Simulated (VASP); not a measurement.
# ZnSiAsN with vdW-DF-cx: from relaxation to properties, part 2 of 2

Wanted: the relaxed cell of ZnSiAsN and its properties. The cell is invented: it takes the structure of a Materials Project entry for ZnSiAs2 (space group 160 there), with some of its atoms replaced by other elements, volume scaled by an estimate. It may not be a known or stable phase. The atoms of the start are displaced at random from the sites of a R3m cell.

VASP 6.6.1; vdW-DF-cx; plane waves and PAW (As, Zn, Si, N); invented cell.

So far, gap on the k-mesh (eV): step 3 (full relaxation (vdW-DF-cx)) 0.647; step 4 (density, ELF and potential (vdW-DF-cx)) 0.647.

### 6. Total and projected DOS (vdW-DF-cx) (continued)

The density of states has structure finer than the step of the table below, so its rows give means over 0.25 eV, whole bins alone (the curve runs from -4.76 to 8.04 eV). Peaks (eV: height): total -4.310: 3.01, -3.445: 3.63, -1.624: 4.23, 3.424: 2.69, 4.488: 3.06, 5.479: 3.11, 7.751: 3.65; Zn d -4.310: 0.331, -3.445: 0.351, -1.624: 0.276, 7.751: 0.0966.

States under -4.8 eV and over 8.0 eV are left out, among them most of the Zn d (centred near -6.4 eV) states. Table of density of states by energy, zero at the valence-band top; means over each step; values in states/eV/cell:

```tsv
energy (eV)	total	Zn d
-4.50	1.06	0.141
-4.25	2.67	0.302
-4.00	1.96	0.236
-3.75	2.38	0.243
-3.50	3.16	0.301
-3.25	2.77	0.237
-3.00	2.27	0.179
-2.75	1.92	0.144
-2.50	1.69	0.125
-2.25	1.60	0.119
-2.00	2.24	0.151
-1.75	3.84	0.241
-1.50	3.07	0.188
-1.25	1.53	0.0893
-1.00	0.909	0.0517
-0.75	0.642	0.0321
-0.50	0.492	0.0214
-0.25	0.311	0.0120
0.00	0.0278	0.00115
0.25	0	0
0.50	0	0
0.75	0.00332	7.2e-5
1.00	0.0264	7.1e-4
1.25	0.115	0.00338
1.50	0.423	0.0117
1.75	0.844	0.0197
2.00	1.31	0.0268
2.25	1.92	0.0360
2.50	2.19	0.0374
2.75	2.11	0.0333
3.00	1.78	0.0284
3.25	2.03	0.0313
3.50	2.49	0.0390
3.75	1.30	0.0224
4.00	0.690	0.0102
4.25	1.65	0.0169
4.50	2.57	0.0311
4.75	2.32	0.0331
5.00	1.82	0.0287
5.25	2.21	0.0358
5.50	2.75	0.0499
5.75	1.44	0.0246
6.00	1.61	0.0243
6.25	2.00	0.0318
6.50	1.97	0.0353
6.75	2.13	0.0423
7.00	2.01	0.0412
7.25	1.49	0.0316
7.50	1.98	0.0462
7.75	2.85	0.0746
```

The gap on this mesh is 0.65 eV.

### 7. Independent-particle dielectric function (vdW-DF-cx)

LOPTICS sums transitions from filled to empty bands. NBANDS is raised for it.

Contents of INCAR:

```
SYSTEM = ZnSiAsN
PREC = Accurate
ENCUT = 520
EDIFF = 1E-06
NELM = 100
ISMEAR = 0
SIGMA = 0.05
LREAL = .FALSE.
ALGO = Normal
GGA = CX
AGGAC = 0
LUSE_VDW = .TRUE.
LASPH = .TRUE.
NBANDS = 45
LORBIT = 11
LWAVE = .FALSE.
LCHARG = .FALSE.
KPAR = 2
LOPTICS = .TRUE.
NEDOS = 1500
CSHIFT = 0.1
```

Contents of POSCAR:

```
ZnSiAsN
1.0
    3.0669117700     -1.7709199100      0.0000000000
    3.0669117700      1.7709199100      0.0000000000
   -2.0522288400      0.0000000000      5.8891471700
As Zn Si N
1 1 1 1
Direct
    0.5006410850      0.5006410850      0.4999163890
    0.6427603320      0.6427603320      0.9304868180
    0.1024551410      0.1024551410      0.3061597380
    0.0047254170      0.0047254170      0.0155540540
```

Contents of KPOINTS:

```
Automatic mesh
0
Gamma
10 10 5
0 0 0
```

PAW data sets: As, Zn, Si and N (PBE family, release 64).

Launch:

```bash
$ mpirun -np 2 vasp_std
```

Elapsed: 4.6 min, on 2 MPI ranks of AMD EPYC 7R43, shared host; peak memory 1.6 GiB.

With so small a gap the low-energy part of the spectrum hangs on the few k-points near the gap and is not converged. These are independent-particle spectra without excitons or local fields, and fine structure depends on the mesh and on CSHIFT.

Numbers from this step:

```
bands                          : 45
irreducible k-points           : 141
Fermi energy                   : 4.693 eV
pressure                       : -0.01597 GPa
gap on the k-mesh              : 0.6492 eV
least direct gap on the k-mesh : 0.6492 eV
```

The imaginary dielectric function has structure finer than the step of the table below, so its rows give means over 0.5 eV, whole bins alone (the curve runs from 0 to 25.0 eV). Peaks (eV: height): xx 3.09: 14.4, 4.57: 18.7; yy 3.17: 13.4, 4.57: 19.1; zz 4.98: 19.8.

Imaginary dielectric function against photon energy; means over each step:

```tsv
photon energy (eV)	xx	yy	zz
0.5	0.825	0.825	0.0404
1.0	0.468	0.500	0.0923
1.5	1.01	0.977	0.191
2.0	0.967	0.930	0.892
2.5	3.71	3.85	2.08
3.0	11.6	11.4	3.85
3.5	12.5	12.4	6.98
4.0	11.5	11.8	10.7
4.5	17.1	17.0	13.4
5.0	13.2	13.3	18.2
5.5	8.44	8.48	12.9
6.0	8.46	8.39	10.2
6.5	6.85	6.96	9.25
7.0	6.13	5.93	8.08
7.5	5.16	5.41	6.07
8.0	5.01	4.90	5.78
8.5	4.23	4.20	5.82
9.0	3.90	3.97	4.98
9.5	3.12	3.08	3.35
10.0	2.64	2.63	2.14
10.5	2.41	2.43	1.63
11.0	2.15	2.14	1.38
11.5	1.75	1.78	1.24
12.0	1.59	1.55	1.08
12.5	1.24	1.24	0.897
13.0	1.08	1.11	0.884
13.5	0.963	0.946	0.727
14.0	0.833	0.821	0.682
14.5	0.683	0.691	0.587
15.0	0.584	0.586	0.535
15.5	0.524	0.526	0.478
16.0	0.472	0.475	0.430
16.5	0.451	0.445	0.442
17.0	0.436	0.429	0.454
17.5	0.377	0.384	0.430
18.0	0.329	0.328	0.368
18.5	0.289	0.288	0.314
19.0	0.286	0.277	0.319
19.5	0.275	0.280	0.290
20.0	0.262	0.262	0.270
20.5	0.225	0.226	0.240
21.0	0.230	0.225	0.265
21.5	0.232	0.236	0.234
22.0	0.226	0.223	0.211
22.5	0.241	0.239	0.234
23.0	0.225	0.227	0.251
23.5	0.225	0.230	0.276
24.0	0.222	0.218	0.241
24.5	0.211	0.212	0.225
```

Table of real dielectric function by photon energy:

```tsv
photon energy (eV)	xx	yy	zz
0	10.8	10.8	9.06
1	10.6	10.6	9.48
2	12.9	13.0	11.6
3	16.0	15.4	13.0
4	8.95	8.66	12.8
5	-0.943	-0.984	4.42
6	-0.956	-0.842	-0.531
7	-1.46	-1.52	-3.66
8	-1.44	-1.50	-1.93
9	-2.12	-2.05	-3.62
10	-1.57	-1.48	-3.18
11	-1.68	-1.61	-1.93
12	-1.39	-1.37	-1.41
13	-1.05	-1.04	-1.08
14	-0.854	-0.842	-0.718
15	-0.558	-0.555	-0.481
16	-0.339	-0.340	-0.248
17	-0.182	-0.172	-0.0745
18	-0.0337	-0.0337	-0.0242
19	0.0946	0.0902	0.0875
20	0.166	0.168	0.177
21	0.306	0.302	0.308
22	0.362	0.360	0.348
23	0.400	0.406	0.415
24	0.434	0.438	0.421
```

The mean of ε2 over directions passes 5 % of its top at 0.60 eV, against a least direct gap of 0.65 eV on this mesh; what lies under the gap is the tail of the broadening by CSHIFT.

### 8. Self-consistent run (vdW-DF-cx), changed input

A single point gives energy, forces and stress at these settings. Some settings are moved from the usual, to see what they do.

Contents of INCAR:

```
SYSTEM = ZnSiAsN
PREC = Accurate
ENCUT = 800
EDIFF = 1E-06
NELM = 100
ISMEAR = 0
SIGMA = 0.05
LREAL = .FALSE.
ALGO = Normal
GGA = CX
AGGAC = 0
LUSE_VDW = .TRUE.
LASPH = .TRUE.
NBANDS = 19
LORBIT = 11
LWAVE = .FALSE.
LCHARG = .FALSE.
KPAR = 2
ISIF = 2
```

POSCAR is that of step 7.

Contents of KPOINTS:

```
Automatic mesh
0
Gamma
7 7 4
0 0 0
```

Launch:

```bash
$ mpirun -np 2 vasp_std
```

It took 3.2 min on 2 MPI ranks; peak memory 1.5 GiB.

This step gave:

```
bands                          : 19
irreducible k-points           : 60
Fermi energy                   : 4.743 eV
pressure                       : -0.01566 GPa
gap on the k-mesh              : 0.6476 eV
least direct gap on the k-mesh : 0.6476 eV
```

Against the sound run “Density, ELF and potential (vdW-DF-cx)”, the energy at zero smearing moves by -1.7 meV an atom, the pressure by -0.01 GPa and the gap by +0.00 eV.

### 9. Summary of results

```
relaxed volume                                                           : 15.99 Å³/atom
relaxed conventional cell a, b, c                                        : 3.541, 3.541, 17.667 Å; angles 90.0, 90.0, 120.0°
space group after relaxing, within 0.02 Å (lengths above averaged to it) : R3m (No. 160)
band gap                                                                 : 0.647 eV, direct
gap among the points of the DOS mesh alone, an upper bound               : 0.649 eV
strongest peak of ε2, mean over directions                               : 4.60 eV
```

What this shows: With vdW-DF-cx, ZnSiAsN relaxes to 15.99 Å³/atom in space group R3m and has a direct gap of 0.647 eV. Band structure (vdW-DF-cx): The path shows a direct gap of 0.65 eV (valence top at Γ, conduction bottom at Γ). Semilocal functionals usually underestimate gaps. Spin-orbit coupling is left out; it would split some degenerate bands. No search among competing phases was made. All values are for a static lattice at zero temperature.

[Lines on the potential files, build, host, timing and source positions are cut from VASP's logs without a mark.]

[Logs are printed without paths, hosts, clocks, repeated set-up lines and the standing remarks that a program may print on its own settings, such as how far it seeks lower states.]

[Hosts, paths, dates, database ids (printed as entryN), source tags and the programs' standing remarks are cut or masked in the printed files.]

[A measured line is paired with the nearest computed mode of its activity, which favours agreement.]

[In band tables of VASP the shares of atoms and orbitals are scaled to a sum of 1 inside the atoms' spheres.]
